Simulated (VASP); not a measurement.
# A VASP study of MnSb (PBE + U): structure first, properties next, part 2 of 13

What structure does MnSb take at this level, and what are its properties? The start is a cell from a database of measured crystal structures.

VASP 6.6.1, plane waves and PAW; the level of theory is named at each step.

Still holding for the runs below: The k-mesh is coarse for a metal. A U on the itinerant d states of such a compound is hard to justify; it moves the bands at the Fermi level and favours large moments.

So far, pressure (GPa): step 2 (magnetic order: ferromagnetic) 7.32.

The database entry behind the starting cell differs from later determinations by our own check (a about 0.5 % long), so it need not match the best structure at ambient conditions.

**3. Magnetic order: antiferromagnetic within the cell**

This step: PBE, DFT+U (Mn d 4 eV), spin-polarised from an antiferromagnetic start; plane waves and PAW (Mn_pv, Sb) (VASP 6.6.1).

Next, a pattern with opposite moments.

Input file INCAR:

```
SYSTEM = MnSb
PREC = Accurate
ENCUT = 400
EDIFF = 1E-06
NELM = 100
ISMEAR = 0
SIGMA = 0.05
LREAL = .FALSE.
ALGO = Normal
GGA = PE
NBANDS = 26
ISPIN = 2
MAGMOM = 4 -4 0 0
LDAU = .TRUE.
LDAUTYPE = 2
LDAUL = 2 -1
LDAUU = 4 0
LDAUJ = 0 0
LDAUPRINT = 1
LASPH = .TRUE.
LMAXMIX = 4
LORBIT = 11
LWAVE = .FALSE.
LCHARG = .FALSE.
KPAR = 8
ISIF = 2
```

Input file POSCAR:

```
MnSb
1.0
    4.1500000000      0.0000000000      0.0000000000
   -2.0750000000      3.5940054257      0.0000000000
    0.0000000000      0.0000000000      5.7800000000
Mn Sb
2 2
Direct
    0.0000000000      0.0000000000      0.0000000000
    0.0000000000      0.0000000000      0.5000000000
    0.3333333333      0.6666666667      0.2500000000
    0.6666666667      0.3333333333      0.7500000000
```

Input file KPOINTS:

```
Automatic mesh
0
Gamma
6 6 4
0 0 0
```

The projector-augmented-wave data sets are Mn_pv and Sb (PBE family, release 64).

Launch:

```
$ mpirun -np 8 vasp_std
```

The program printed:

```text
[banner, memory and clock lines left out]
running    8 mpi-ranks, on    1 nodes
 distrk:  each k-point on    1 cores,    8 groups
 distr:  one band on    1 cores,    1 groups

 POSCAR found type information on POSCAR MnSb
 POSCAR found :  2 types and       4 ions
 [... a notice as in an earlier step ...]

 LDA part: xc-table for (Slater+PW92), standard interpolation
 POSCAR, INCAR and KPOINTS ok, starting setup
 FFT: planning ... GRIDC
 FFT: planning ... GRID_SOFT
 FFT: planning ... GRID
 WAVECAR not read
 entering main loop
       N       E                     dE             d eps       ncg     rms          rms(c)
DAV:   1     0.277394739948E+03    0.27739E+03   -0.16974E+04  2552   0.114E+03
DAV:   2    -0.556201868167E+01   -0.28296E+03   -0.27561E+03  2262   0.339E+02
DAV:   3    -0.209410845018E+02   -0.15379E+02   -0.14971E+02  2596   0.866E+01
DAV:   4    -0.212811495312E+02   -0.34007E+00   -0.33857E+00  2492   0.126E+01
DAV:   5    -0.212876959338E+02   -0.65464E-02   -0.65457E-02  2590   0.210E+00    0.133E+01
DAV:   6    -0.220225207183E+02   -0.73482E+00   -0.22407E+01  2384   0.583E+01    0.181E+01
DAV:   7    -0.219354906301E+02    0.87030E-01   -0.46385E+00  2348   0.217E+01    0.705E+00
DAV:   8    -0.219480378064E+02   -0.12547E-01   -0.60332E-01  2788   0.602E+00    0.400E+00
DAV:   9    -0.219310146515E+02    0.17023E-01   -0.93728E-02  2672   0.292E+00    0.140E+00
DAV:  10    -0.219495172768E+02   -0.18503E-01   -0.43253E-02  2702   0.165E+00    0.507E-01
DAV:  11    -0.219504763118E+02   -0.95903E-03   -0.66104E-03  2718   0.448E-01    0.223E-01
DAV:  12    -0.219509355787E+02   -0.45927E-03   -0.32518E-04  2574   0.171E-01    0.120E-01
DAV:  13    -0.219510635424E+02   -0.12796E-03   -0.35089E-04  2802   0.125E-01    0.282E-02
DAV:  14    -0.219510685311E+02   -0.49887E-05   -0.42696E-05  2466   0.465E-02    0.178E-02
DAV:  15    -0.219510704422E+02   -0.19112E-05   -0.98960E-06  2318   0.256E-02    0.912E-03
DAV:  16    -0.219510702934E+02    0.14878E-06   -0.16466E-06  1616   0.821E-03
   1 F= -.21951070E+02 E0= -.21950004E+02  d E =-.213231E-02  mag=    -0.0000
```

The job ended after 8.8 s (8 MPI ranks of Intel Xeon 6975P-C (Granite Rapids), shared host; peak memory 1.9 GiB; 64 s of CPU time).

OUTCAR, selected parts (step 3):

```text
 Found     21 irreducible k-points:

   k-points           NKPTS =     21   k-points in BZ     NKDIM =     21   number of bands    NBANDS=     26

   NELECT =      36.0000    total number of electrons

atom =   1  type =  1  l = 2

 onsite density matrix

spin component  1

  0.9087  0.0000 -0.0000  0.0072 -0.0000
  0.0000  0.9142 -0.0000 -0.0000  0.0072
 -0.0000 -0.0000  0.8960  0.0000 -0.0000
  0.0072 -0.0000  0.0000  0.9142 -0.0000
 -0.0000  0.0072 -0.0000 -0.0000  0.9087

spin component  2

  0.0800 -0.0000 -0.0000 -0.0552 -0.0000
 -0.0000  0.0970  0.0000  0.0000 -0.0552
 -0.0000  0.0000  0.0599  0.0000 -0.0000
 -0.0552  0.0000  0.0000  0.0970  0.0000
 -0.0000 -0.0552 -0.0000  0.0000  0.0800

 occupancies and eigenvectors

  o =  0.0327  v =  0.0000  0.0000  0.0000  0.0000  0.0000  0.0001  0.6511  0.0000  0.0001  0.7590      0.0000  0.0000  0.0000  0.0000  0.0000  0.0000  0.0000  0.0000  0.0000  0.0000
  o =  0.0327  v =  0.0000  0.0000  0.0000  0.0000  0.0000  0.7590 -0.0001 -0.0000  0.6511 -0.0001      0.0000  0.0000  0.0000  0.0000  0.0000  0.0000  0.0000  0.0000  0.0000  0.0000
  o =  0.0599  v =  0.0000  0.0000  0.0000  0.0000  0.0000 -0.0000  0.0000 -1.0000 -0.0000  0.0000      0.0000  0.0000  0.0000  0.0000  0.0000  0.0000  0.0000  0.0000  0.0000  0.0000
  o =  0.1443  v =  0.0000  0.0000  0.0000  0.0000  0.0000 -0.0000  0.7590  0.0000  0.0000 -0.6511      0.0000  0.0000  0.0000  0.0000  0.0000  0.0000  0.0000  0.0000  0.0000  0.0000
  o =  0.1443  v =  0.0000  0.0000  0.0000  0.0000  0.0000 -0.6511 -0.0000 -0.0000  0.7590  0.0000      0.0000  0.0000  0.0000  0.0000  0.0000  0.0000  0.0000  0.0000  0.0000  0.0000
  o =  0.8960  v =  0.0000  0.0000 -1.0000 -0.0000 -0.0000  0.0000  0.0000  0.0000  0.0000  0.0000      0.0000  0.0000  0.0000  0.0000  0.0000  0.0000  0.0000  0.0000  0.0000  0.0000
  o =  0.9037  v =  0.0000  0.5660  0.0000 -0.0000 -0.8244  0.0000  0.0000  0.0000  0.0000  0.0000      0.0000  0.0000  0.0000  0.0000  0.0000  0.0000  0.0000  0.0000  0.0000  0.0000
  o =  0.9037  v = -0.8244  0.0000 -0.0000  0.5660 -0.0000  0.0000  0.0000  0.0000  0.0000  0.0000      0.0000  0.0000  0.0000  0.0000  0.0000  0.0000  0.0000  0.0000  0.0000  0.0000
  o =  0.9192  v =  0.0000 -0.8244  0.0000  0.0000 -0.5660  0.0000  0.0000  0.0000  0.0000  0.0000      0.0000  0.0000  0.0000  0.0000  0.0000  0.0000  0.0000  0.0000  0.0000  0.0000
  o =  0.9192  v = -0.5660 -0.0000  0.0000 -0.8244  0.0000  0.0000  0.0000  0.0000  0.0000  0.0000      0.0000  0.0000  0.0000  0.0000  0.0000  0.0000  0.0000  0.0000  0.0000  0.0000

atom =   2  type =  1  l = 2

 onsite density matrix

spin component  1

  0.0800 -0.0000  0.0000  0.0552 -0.0000
 -0.0000  0.0970 -0.0000  0.0000  0.0552
  0.0000 -0.0000  0.0599  0.0000 -0.0000
  0.0552  0.0000  0.0000  0.0970 -0.0000
 -0.0000  0.0552 -0.0000 -0.0000  0.0800

spin component  2

  0.9087  0.0000 -0.0000 -0.0072 -0.0000
  0.0000  0.9142  0.0000 -0.0000 -0.0072
 -0.0000  0.0000  0.8960 -0.0000 -0.0000
 -0.0072 -0.0000 -0.0000  0.9142  0.0000
 -0.0000 -0.0072 -0.0000  0.0000  0.9087

 occupancies and eigenvectors

  o =  0.0327  v = -0.0002 -0.6511  0.0000  0.0002  0.7590  0.0000  0.0000  0.0000  0.0000  0.0000      0.0000  0.0000  0.0000  0.0000  0.0000  0.0000  0.0000  0.0000  0.0000  0.0000
  o =  0.0327  v =  0.7590 -0.0002  0.0000 -0.6511  0.0002  0.0000  0.0000  0.0000  0.0000  0.0000      0.0000  0.0000  0.0000  0.0000  0.0000  0.0000  0.0000  0.0000  0.0000  0.0000
  o =  0.0599  v = -0.0000 -0.0000 -1.0000  0.0000  0.0000  0.0000  0.0000  0.0000  0.0000  0.0000      0.0000  0.0000  0.0000  0.0000  0.0000  0.0000  0.0000  0.0000  0.0000  0.0000
  o =  0.1443  v =  0.0000 -0.7590  0.0000  0.0000 -0.6511  0.0000  0.0000  0.0000  0.0000  0.0000      0.0000  0.0000  0.0000  0.0000  0.0000  0.0000  0.0000  0.0000  0.0000  0.0000
  o =  0.1443  v = -0.6511 -0.0000  0.0000 -0.7590 -0.0000  0.0000  0.0000  0.0000  0.0000  0.0000      0.0000  0.0000  0.0000  0.0000  0.0000  0.0000  0.0000  0.0000  0.0000  0.0000
  o =  0.8960  v =  0.0000  0.0000  0.0000  0.0000  0.0000 -0.0000 -0.0000 -1.0000 -0.0000 -0.0000      0.0000  0.0000  0.0000  0.0000  0.0000  0.0000  0.0000  0.0000  0.0000  0.0000
  o =  0.9037  v =  0.0000  0.0000  0.0000  0.0000  0.0000  0.0001  0.5660 -0.0000  0.0001  0.8244      0.0000  0.0000  0.0000  0.0000  0.0000  0.0000  0.0000  0.0000  0.0000  0.0000
  o =  0.9037  v =  0.0000  0.0000  0.0000  0.0000  0.0000 -0.8244  0.0001 -0.0000 -0.5660  0.0001      0.0000  0.0000  0.0000  0.0000  0.0000  0.0000  0.0000  0.0000  0.0000  0.0000
  o =  0.9192  v =  0.0000  0.0000  0.0000  0.0000  0.0000  0.0001 -0.8244 -0.0000 -0.0001  0.5660      0.0000  0.0000  0.0000  0.0000  0.0000  0.0000  0.0000  0.0000  0.0000  0.0000
  o =  0.9192  v =  0.0000  0.0000  0.0000  0.0000  0.0000 -0.5660 -0.0001 -0.0000  0.8244  0.0001      0.0000  0.0000  0.0000  0.0000  0.0000  0.0000  0.0000  0.0000  0.0000  0.0000

 E-fermi :   7.8315

 spin component 1
 k-point     1 :       0.0000    0.0000    0.0000
  band No.  band energies     occupation
    ...
     12       3.0292      1.00000
     13       3.0292      1.00000
     14       3.6524      1.00000
     15       7.1161      1.00000
     16       7.1161      1.00000
     17       8.2380      0.00000
     18       8.2380      0.00000
     19       9.8524      0.00000
     20       9.8524      0.00000
     21       9.9847      0.00000
    ...

 k-point     2 :       0.1667    0.0000    0.0000
  band No.  band energies     occupation
    ...
     13       3.0187      1.00000
     14       3.6924      1.00000
     15       5.7643      1.00000
     16       6.6693      1.00000
     17       7.0080      1.00000
     18       8.0877      0.00000
     19       9.4421      0.00000
     20       9.7135      0.00000
     21      10.0894      0.00000
     22      10.4097      0.00000
    ...

 k-point     3 :       0.3333    0.0000    0.0000
  band No.  band energies     occupation
    ...
     14       3.8475      1.00000
     15       4.3886      1.00000
     16       5.6405      1.00000
     17       5.9050      1.00000
     18       7.7412      0.99468
     19       7.9151      0.00901
     20       9.3839      0.00000
     21      10.2142      0.00000
     22      10.2645      0.00000
     23      11.0068      0.00000
    ...

 k-point     4 :       0.5000    0.0000    0.0000
  band No.  band energies     occupation
    ...
     14       4.2205      1.00000
     15       4.6082      1.00000
     16       4.9667      1.00000
     17       5.5482      1.00000
     18       6.5201      1.00000
     19       7.8402      0.40287
     20       9.2371      0.00000
     21       9.8467      0.00000
     22      10.2934      0.00000
     23      11.0026      0.00000
    ...

  Total        3.8898955      3.8898955      3.4788037      0.0000000     -0.0000000      0.0000000
  in kB       72.2926024     72.2926024     64.6525764      0.0000000     -0.0000000      0.0000000
  external PRESSURE =      69.7459271 kB  Pullay stress =       0.0000000 kB

 POSITION                                       TOTAL-FORCE (eV/Angst)
 -----------------------------------------------------------------------------------
      0.00000      0.00000      0.00000        -0.000000      0.000000      0.000000
      0.00000      0.00000      2.89000        -0.000000      0.000000      0.000000
     -0.00000      2.39600      1.44500        -0.000000     -0.000000     -0.000000
      2.07500      1.19800      4.33500         0.000000      0.000000     -0.000000
 -----------------------------------------------------------------------------------
    total drift:                               -0.000000      0.000000     -0.000000

  FREE ENERGIE OF THE ION-ELECTRON SYSTEM (eV)
  ---------------------------------------------------
  free  energy   TOTEN  =       -21.9510702934 eV

  energy  without entropy=      -21.9489379841  energy(sigma->0) =      -21.95000414

 total charge
# of ion       s       p       d       tot
------------------------------------------
    1        0.289   6.238   4.936  11.462
    2        0.289   6.238   4.936  11.462
    3        1.152   1.311   0.037   2.500
    4        1.152   1.311   0.037   2.500
--------------------------------------------------
tot          2.881  15.097   9.945  27.923

 magnetization (x)
# of ion       s       p       d       tot
------------------------------------------
    1        0.047   0.052   4.119   4.217
    2       -0.047  -0.052  -4.119  -4.217
    3        0.000   0.000   0.000   0.000
    4        0.000   0.000   0.000   0.000
--------------------------------------------------
tot          0.000   0.000  -0.000  -0.000

[... 8 parts as in an earlier step ...]

[... 4 further parts left out ...]
```

At this level the cell is under a pressure of 7.0 GPa, so at these settings it is away from equilibrium.

This step gave:

```
SCF cycles              : 16
bands                   : 26
free energy (TOTEN)     : -21.95 eV
energy at zero smearing : -21.95 eV
Fermi energy            : 7.832 eV
pressure                : 6.975 GPa
```

Spin moment in the PAW sphere by atom:

```tsv
atom	spin moment in the PAW sphere (μB)
Mn1	4.22
Mn2	-4.22
Sb3	0.00
Sb4	0.00
```

The energy lies +64.4 meV an atom from the first pattern. The run ends antiferromagnetic with a largest moment of 4.22 μB, and the mesh shows no gap.

(Continued in part 3 of 13.)

[Lines on the potential files, build, host, timing and source positions are cut from VASP's logs without a mark.]

[Logs are printed without paths, hosts, clocks, repeated set-up lines and the standing remarks that a program may print on its own settings, such as how far it seeks lower states.]

[Hosts, paths, dates, database ids (printed as entryN), source tags and the programs' standing remarks are cut or masked in the printed files.]

[A measured line is paired with the nearest computed mode of its activity, which favours agreement.]

[In band tables of VASP the shares of atoms and orbitals are scaled to a sum of 1 inside the atoms' spheres.]
